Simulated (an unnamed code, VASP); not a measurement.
## NiPS3 in two plane-wave programs

Wanted: the spread between two codes on one cell, functional and k mesh. The cell is taken from a series of VASP runs on this material, whose earlier steps may have relaxed, scaled or displaced it; both programs get it as it stands.

Method: plane waves, with VASP 6.6.1 beside it; single point at PBE, DFT+U, in the unnamed code.

## 1. The starting structure

It takes space group C2/m (No. 12, monoclinic). Conventional cell: a = 5.820 Å, b = 10.084 Å, c = 6.896 Å, α = 90.00°, β = 106.22°, γ = 90.00°. Nearest to Ni lie 6 S at 2.43 to 2.44 Å. P has 3 S at 2.06 Å and 1 P at 2.18 Å nearest. S has 1 P at 2.06 Å and 2 Ni at 2.43 to 2.44 Å nearest. Nearest to S lie 1 P at 2.06 Å and 2 Ni at 2.43 to 2.44 Å. S has 1 P at 2.06 Å and 2 Ni at 2.44 Å nearest. Farther neighbours and most contacts between anions are not listed.

## 2. VASP: single point, PBE, DFT+U

With cell and atoms fixed, the geometry can't cause a difference; cores, projectors, grids and the points listed under the comparison can.

Lines of VASP's logs that name or quote its potential files are left out.

INCAR

```
SYSTEM = NiPS3
PREC = Normal
ENCUT = 350
EDIFF = 1E-06
NELM = 150
ISMEAR = -1
SIGMA = 0.02
LREAL = Auto
ALGO = Normal
GGA = PE
NBANDS = 86
ISPIN = 2
MAGMOM = 2 -2 2 -2 0 0 0 0 0 0 0 0 0 0 0 0 0 0 0 0
LDAU = .TRUE.
LDAUTYPE = 2
LDAUL = 2 -1 -1
LDAUU = 6 0 0
LDAUJ = 0 0 0
LDAUPRINT = 1
LASPH = .TRUE.
LMAXMIX = 4
LORBIT = 11
LWAVE = .FALSE.
LCHARG = .FALSE.
KPAR = 4
AMIX = 0.2
BMIX = 1E-04
AMIX_MAG = 0.8
BMIX_MAG = 1E-04
```

POSCAR

```
NiPS3
1.0
    2.9097750000     -5.0420210000      0.0000000000
    5.8195500000     10.0840420000      0.0000000000
   -1.9263320000      0.0000000000      6.6214300000
Ni P S
4 4 12
Direct
    0.3331320000      0.3334340000      0.0000000000
    0.3331320000      0.8334340000      0.0000000000
    0.6668680000      0.1665660000      0.0000000000
    0.6668680000      0.6665660000      0.0000000000
    0.0552140000      0.0276070000      0.1648810000
    0.0552140000      0.5276070000      0.1648810000
    0.9447860000      0.4723930000      0.8351190000
    0.9447860000      0.9723930000      0.8351190000
    0.0762910000      0.2110240000      0.2292310000
    0.0762910000      0.7110240000      0.2292310000
    0.5779520000      0.4618545000      0.7707690000
    0.5779520000      0.9618545000      0.7707690000
    0.2695210000      0.1347605000      0.7706540000
    0.2695210000      0.6347605000      0.7706540000
    0.7304790000      0.3652395000      0.2293460000
    0.7304790000      0.8652395000      0.2293460000
    0.4220480000      0.0381455000      0.2292310000
    0.4220480000      0.5381455000      0.2292310000
    0.9237090000      0.2889760000      0.7707690000
    0.9237090000      0.7889760000      0.7707690000
```

KPOINTS

```
Automatic mesh
0
Gamma
6 3 4
0 0 0
```

PAW data sets: Ni, P and S (PBE family, release 64).

Launch:

```bash
$ mpirun -np 4 vasp_std
```

Numbers of over 12 decimals in the logs are rounded to 6 here.

The log of the run:

```text
[banner, memory and clock lines left out]
running    4 mpi-ranks, on    1 nodes
 distrk:  each k-point on    1 cores,    4 groups
 distr:  one band on    1 cores,    1 groups

 POSCAR found type information on POSCAR NiP S
 POSCAR found :  3 types and      20 ions
 LDA part: xc-table for (Slater+PW92), standard interpolation
|                                                                             |
|           W    W    AA    RRRRR   N    N  II  N    N   GGGG   !!!           |
|           W    W   A  A   R    R  NN   N  II  NN   N  G    G  !!!           |
|           W    W  A    A  R    R  N N  N  II  N N  N  G       !!!           |
|           W WW W  AAAAAA  RRRRR   N  N N  II  N  N N  G  GGG   !            |
|           WW  WW  A    A  R   R   N   NN  II  N   NN  G    G                |
|           W    W  A    A  R    R  N    N  II  N    N   GGGG   !!!           |
|                                                                             |
|     Your reciprocal lattice and k-lattice belong to different lattice       |
|     classes:                                                                |
|                                                                             |
|        The reciprocal lattice is triclinic,                                 |
|        whereas your k-lattice is base-centered monoclinic.                  |
|                                                                             |
|     Results are often still useful ...                                      |
|                                                                             |

 POSCAR, INCAR and KPOINTS ok, starting setup
 FFT: planning ... GRIDC
 FFT: planning ... GRID_SOFT
 FFT: planning ... GRID
 WAVECAR not read
 entering main loop
       N       E                     dE             d eps       ncg     rms          rms(c)
DAV:   1     0.892707120354E+03    0.89271E+03   -0.43996E+04 13072   0.108E+03
DAV:   2     0.407775570376E+02   -0.85193E+03   -0.80360E+03 14082   0.283E+02
DAV:   3    -0.798235952145E+02   -0.12060E+03   -0.11703E+03 15580   0.122E+02
DAV:   4    -0.856607471292E+02   -0.58372E+01   -0.57430E+01 15976   0.293E+01
DAV:   5    -0.859196904624E+02   -0.25894E+00   -0.25821E+00 18212   0.595E+00    0.397E+01
DAV:   6    -0.864450045265E+02   -0.52531E+00   -0.19448E+01 16370   0.594E+01    0.335E+01
DAV:   7    -0.872638614445E+02   -0.81886E+00   -0.58185E+00 18368   0.158E+01    0.241E+01
DAV:   8    -0.881397104148E+02   -0.87585E+00   -0.17874E+00 18768   0.875E+00    0.127E+01
DAV:   9    -0.884975000407E+02   -0.35779E+00   -0.16872E+00 18724   0.208E+01    0.362E+00
DAV:  10    -0.886309915855E+02   -0.13349E+00   -0.79944E-01 19240   0.654E+00    0.219E+00
DAV:  11    -0.886041785294E+02    0.26813E-01   -0.23591E-01 17870   0.573E+00    0.128E+00
DAV:  12    -0.886137609478E+02   -0.95824E-02   -0.79463E-02 16876   0.266E+00    0.814E-01
DAV:  13    -0.886195655671E+02   -0.58046E-02   -0.11327E-02 18944   0.712E-01    0.528E-01
DAV:  14    -0.886201424275E+02   -0.57686E-03   -0.45988E-03 20386   0.703E-01    0.299E-01
DAV:  15    -0.886217655157E+02   -0.16231E-02   -0.51176E-03 21152   0.555E-01    0.133E-01
DAV:  16    -0.886224544930E+02   -0.68898E-03   -0.14641E-03 18904   0.273E-01    0.810E-02
DAV:  17    -0.886225776790E+02   -0.12319E-03   -0.41758E-04 18082   0.135E-01    0.734E-02
DAV:  18    -0.886225953920E+02   -0.17713E-04   -0.14590E-04 16858   0.817E-02    0.448E-02
DAV:  19    -0.886226054634E+02   -0.10071E-04   -0.42811E-05 19106   0.465E-02    0.212E-02
DAV:  20    -0.886226176139E+02   -0.12151E-04   -0.13706E-05 19392   0.358E-02    0.150E-02
DAV:  21    -0.886226204822E+02   -0.28683E-05   -0.94673E-06 14346   0.315E-02    0.104E-02
DAV:  22    -0.886226232902E+02   -0.28080E-05   -0.28562E-06 10924   0.164E-02    0.677E-03
DAV:  23    -0.886226248841E+02   -0.15939E-05   -0.40996E-06 13184   0.233E-02    0.548E-03
DAV:  24    -0.886226254344E+02   -0.55029E-06   -0.18109E-06 10090   0.880E-03
   1 F= -.88622625E+02 E0= -.88622625E+02  d E =-.136511E-10  mag=    -0.0000
```

Hardware: 4 MPI ranks of Intel Xeon 6975P-C (Granite Rapids), shared host.

From OUTCAR (step 2):

```text
ion  position               nearest neighbor table
   1  0.333  0.333  0.000-   9 2.43  11 2.43  19 2.44  18 2.44  13 2.44  15 2.44
   2  0.333  0.833  0.000-  10 2.43  12 2.43  20 2.44  17 2.44  14 2.44  16 2.44
   3  0.667  0.167  0.000-  19 2.43  17 2.43   9 2.44  12 2.44  15 2.44  13 2.44
   4  0.667  0.667  0.000-  20 2.43  18 2.43  10 2.44  11 2.44  16 2.44  14 2.44
   5  0.055  0.028  0.165-   9 2.06  17 2.06  16 2.06   8 2.18
   6  0.055  0.528  0.165-  10 2.06  18 2.06  15 2.06   7 2.18
   7  0.945  0.472  0.835-  19 2.06  11 2.06  14 2.06   6 2.18
   8  0.945  0.972  0.835-  20 2.06  12 2.06  13 2.06   5 2.18
   9  0.076  0.211  0.229-   5 2.06   1 2.43   3 2.44
  10  0.076  0.711  0.229-   6 2.06   2 2.43   4 2.44
  11  0.578  0.462  0.771-   7 2.06   1 2.43   4 2.44
  12  0.578  0.962  0.771-   8 2.06   2 2.43   3 2.44
  13  0.270  0.135  0.771-   8 2.06   1 2.44   3 2.44
  14  0.270  0.635  0.771-   7 2.06   2 2.44   4 2.44
  15  0.730  0.365  0.229-   6 2.06   3 2.44   1 2.44
  16  0.730  0.865  0.229-   5 2.06   4 2.44   2 2.44
  17  0.422  0.038  0.229-   5 2.06   3 2.43   2 2.44
  18  0.422  0.538  0.229-   6 2.06   4 2.43   1 2.44
  19  0.924  0.289  0.771-   7 2.06   3 2.43   1 2.44
  20  0.924  0.789  0.771-   8 2.06   4 2.43   2 2.44

  LATTYP: Found a triclinic cell.
 ALAT       =     8.3804815580
 B/A-ratio  =     0.6946385874
 C/A-ratio  =     1.2028936296
 COS(alpha) =     0.0003681394
 COS(beta)  =     0.1992985951
 COS(gamma) =     0.5797455547

 Subroutine GETGRP returns: Found  2 space group operations
 (whereof  2 operations were pure point group operations)

The static configuration has the point symmetry S_2 .

 Found     38 irreducible k-points:

   k-points           NKPTS =     38   k-points in BZ     NKDIM =     38   number of bands    NBANDS=     86

   dimension x,y,z NGX =    28 NGY =   54 NGZ =   32
   dimension x,y,z NGXF=    56 NGYF=  108 NGZF=   64

   ENCUT  =  350.0 eV  25.72 Ry    5.07 a.u.   8.88 17.76 10.52*2*pi/ulx,y,z

   NELECT =     132.0000    total number of electrons

 k-points in reciprocal lattice and weights: Automatic mesh
   0.00000000  0.00000000  0.00000000       0.014
   0.16666667  0.00000000 -0.00000000       0.028
   0.33333333  0.00000000 -0.00000000       0.028
   0.50000000  0.00000000 -0.00000000       0.014
   0.00000000  0.33333333 -0.00000000       0.028
   0.16666667  0.33333333  0.00000000       0.028
   0.33333333  0.33333333  0.00000000       0.028
   0.50000000  0.33333333  0.00000000       0.028
  -0.33333333  0.33333333  0.00000000       0.028
[...]
-0.33333333  0.33333333  0.50000000       0.028
  -0.16666667  0.33333333  0.50000000       0.028

atom =   1  type =  1  l = 2

 onsite density matrix

spin component  1

  0.9747  0.0195 -0.0001  0.0000  0.0001
  0.0195  0.9932 -0.0000  0.0001 -0.0000
 -0.0001 -0.0000  0.9680  0.0000 -0.0001
  0.0000  0.0001  0.0000  0.9935 -0.0196
  0.0001 -0.0000 -0.0001 -0.0196  0.9746

spin component  2

  0.7357 -0.3315  0.0001 -0.0009  0.0006
 -0.3315  0.4601  0.0001 -0.0007  0.0007
  0.0001  0.0001  0.9639 -0.0002  0.0002
 -0.0009 -0.0007 -0.0002  0.4615  0.3312
  0.0006  0.0007  0.0002  0.3312  0.7356

 occupancies and eigenvectors

  o =  0.2379  v =  0.0000  0.0000  0.0000  0.0000  0.0000  0.4657  0.6975  0.0000  0.4526 -0.3028      0.0000  0.0000  0.0000  0.0000  0.0000  0.0000  0.0000  0.0000  0.0000  0.0000
  o =  0.2411  v =  0.0000  0.0000  0.0000  0.0000  0.0000 -0.3019 -0.4532  0.0005  0.6973 -0.4660      0.0000  0.0000  0.0000  0.0000  0.0000  0.0000  0.0000  0.0000  0.0000  0.0000
[...]
k-point     2 :       0.1667    0.0000   -0.0000
  band No.  band energies     occupation
    ...
     62       3.3567      1.00000
     63       3.6250      1.00000
     64       3.7241      1.00000
     65       3.7968      1.00000
     66       3.9285      1.00000
     67       6.2738      0.00000
     68       6.2905      0.00000
     69       6.4697      0.00000
     70       6.5917      0.00000
     71       7.0459      0.00000
    ...

 k-point     3 :       0.3333    0.0000   -0.0000
  band No.  band energies     occupation
    ...
     62       3.2595      1.00000
     63       3.6880      1.00000
     64       3.7371      1.00000
     65       3.8475      1.00000
     66       3.9354      1.00000
     67       6.2599      0.00000
     68       6.3083      0.00000
     69       6.4398      0.00000
     70       6.5341      0.00000
     71       7.0350      0.00000
    ...

 k-point     4 :       0.5000    0.0000   -0.0000
  band No.  band energies     occupation
    ...
     62       3.3456      1.00000
     63       3.7669      1.00000
     64       3.8343      1.00000
     65       3.8424      1.00000
     66       3.8687      1.00000
     67       6.2915      0.00000
     68       6.3788      0.00000
     69       6.3843      0.00000
     70       6.4486      0.00000
     71       7.0984      0.00000
    ...

 k-point     5 :       0.0000    0.3333   -0.0000
  band No.  band energies     occupation
    ...
     62       3.3191      1.00000
     63       3.6614      1.00000
     64       3.6937      1.00000
     65       3.7628      1.00000
     66       3.7954      1.00000
     67       6.2283      0.00000
     68       6.3369      0.00000
     69       6.4786      0.00000
     70       6.5706      0.00000
     71       7.2744      0.00000
    ...

 k-point     6 :       0.1667    0.3333    0.0000
  band No.  band energies     occupation
    ...
     62       3.3341      1.00000
     63       3.4465      1.00000
     64       3.6062      1.00000
     65       3.8082      1.00000
     66       3.8935      1.00000
     67       6.2515      0.00000
     68       6.3422      0.00000
     69       6.4998      0.00000
     70       6.5396      0.00000
     71       7.2016      0.00000
    ...

 spin component 2
 k-point     1 :       0.0000    0.0000    0.0000
  band No.  band energies     occupation
    ...
     62       3.5950      1.00000
     63       3.7395      1.00000
     64       3.7700      1.00000
     65       3.7883      1.00000
     66       3.8464      1.00000
     67       6.3070      0.00000
     68       6.3485      0.00000
     69       6.5268      0.00000
     70       6.5801      0.00000
     71       6.9580      0.00000
    ...

  Total        2.7229860      2.5975502      6.1852352      0.0093834      0.0218306     -0.0980699
  in kB       11.2274245     10.7102271     25.5029819      0.0386897      0.0900122     -0.4043620
  external PRESSURE =      15.8135445 kB  Pullay stress =       0.0000000 kB

  energy-cutoff  :      350.00
  volume of cell :      388.58
      direct lattice vectors                 reciprocal lattice vectors
     2.909775000 -5.042021000  0.000000000     0.171834592 -0.099166584  0.049990783
     5.819550000 10.084042000  0.000000000     0.085917296  0.049583292  0.024995392
    -1.926332000  0.000000000  6.621430000     0.000000000  0.000000000  0.151024779

 POSITION                                       TOTAL-FORCE (eV/Angst)
 -----------------------------------------------------------------------------------
      2.90977      1.68270      0.00000         0.003370      0.002720      0.001798
      5.81955      6.72472      0.00000         0.003370      0.002720      0.001798
      2.90978     -1.68270      0.00000        -0.003370     -0.002720     -0.001798
      5.81955      3.35932      0.00000        -0.003370     -0.002720     -0.001798
      0.00371      0.00000      1.09175         0.009777      0.000346     -0.222843
      2.91348      5.04202      1.09175         0.009777      0.000346     -0.222843
      3.88951     -0.00000      5.52968        -0.009777     -0.000346      0.222843
      6.79929      5.04202      5.52968        -0.009777     -0.000346      0.222843
      1.00848      1.74331      1.51784        -0.192328     -0.325494      0.316861
      3.91825      6.78534      1.51784        -0.192328     -0.325494      0.316861
      2.88474      1.74331      5.10359         0.191627     -0.332091     -0.324392
      5.79451      6.78534      5.10359         0.191627     -0.332091     -0.324392
      0.08396      0.00000      5.10283        -0.379912     -0.003881     -0.319370
      2.99373      5.04202      5.10283        -0.379912     -0.003881     -0.319370
      3.80926      0.00000      1.51860         0.379912      0.003881      0.319370
      6.71904      5.04202      1.51860         0.379912      0.003881      0.319370
      1.00848     -1.74331      1.51784        -0.191627      0.332091      0.324392
      3.91825      3.29871      1.51784        -0.191627      0.332091      0.324392
      2.88474     -1.74331      5.10359         0.192328      0.325494     -0.316861
      5.79451      3.29871      5.10359         0.192328      0.325494     -0.316861
 -----------------------------------------------------------------------------------
    total drift:                                0.000000      0.000000     -0.000000

  FREE ENERGIE OF THE ION-ELECTRON SYSTEM (eV)
  ---------------------------------------------------
  free  energy   TOTEN  =       -88.6226254344 eV

  energy  without entropy=      -88.6226254344  energy(sigma->0) =      -88.62262543

 total charge
# of ion       s       p       d       tot
------------------------------------------
    1        0.372   0.418   8.237   9.027
    2        0.372   0.418   8.237   9.027
    3        0.372   0.418   8.237   9.027
    4        0.372   0.418   8.237   9.027
    5        0.995   1.423   0.000   2.418
    6        0.995   1.423   0.000   2.418
    7        0.995   1.423   0.000   2.418
    8        0.995   1.423   0.000   2.418
    9        1.359   2.359   0.000   3.718
   10        1.359   2.359   0.000   3.718
   11        1.359   2.359   0.000   3.718
   12        1.359   2.359   0.000   3.718
   13        1.359   2.360   0.000   3.719
   14        1.359   2.360   0.000   3.719
   15        1.359   2.360   0.000   3.719
   16        1.359   2.360   0.000   3.719
   17        1.359   2.359   0.000   3.718
   18        1.359   2.359   0.000   3.718
   19        1.359   2.359   0.000   3.718
   20        1.359   2.359   0.000   3.718
--------------------------------------------------
tot         21.778  35.675  32.946  90.399

 magnetization (x)
# of ion       s       p       d       tot
------------------------------------------
    1        0.005   0.001   1.546   1.552
    2       -0.005  -0.001  -1.546  -1.552
    3        0.005   0.001   1.546   1.552
    4       -0.005  -0.001  -1.546  -1.552
    5        0.000  -0.000   0.000   0.000
    6       -0.000   0.000   0.000  -0.000
    7        0.000  -0.000   0.000   0.000
    8       -0.000   0.000   0.000  -0.000
    9        0.007   0.054   0.000   0.061
   10       -0.007  -0.054   0.000  -0.061
   11        0.000   0.000   0.000   0.000
   12       -0.000  -0.000   0.000  -0.000
   13        0.007   0.053   0.000   0.060
   14       -0.007  -0.053   0.000  -0.060
   15        0.007   0.053   0.000   0.060
   16       -0.007  -0.053   0.000  -0.060
   17        0.000   0.000   0.000   0.000
   18       -0.000  -0.000   0.000  -0.000
   19        0.007   0.054   0.000   0.061
   20       -0.007  -0.054   0.000  -0.061
--------------------------------------------------
tot          0.000   0.000  -0.000  -0.000
```

The run ends at a pressure of 1.58 GPa, with forces up to 0.50 eV/Å.

(Part 1 of 2 ends here.)

[Lines on the potential files, build, host, timing and source positions are cut from VASP's logs without a mark.]

[Logs are printed without paths, hosts, clocks, repeated set-up lines and the standing remarks that a program may print on its own settings, such as how far it seeks lower states.]

[Hosts, paths, dates, database ids (printed as entryN), source tags and the programs' standing remarks are cut or masked in the printed files.]
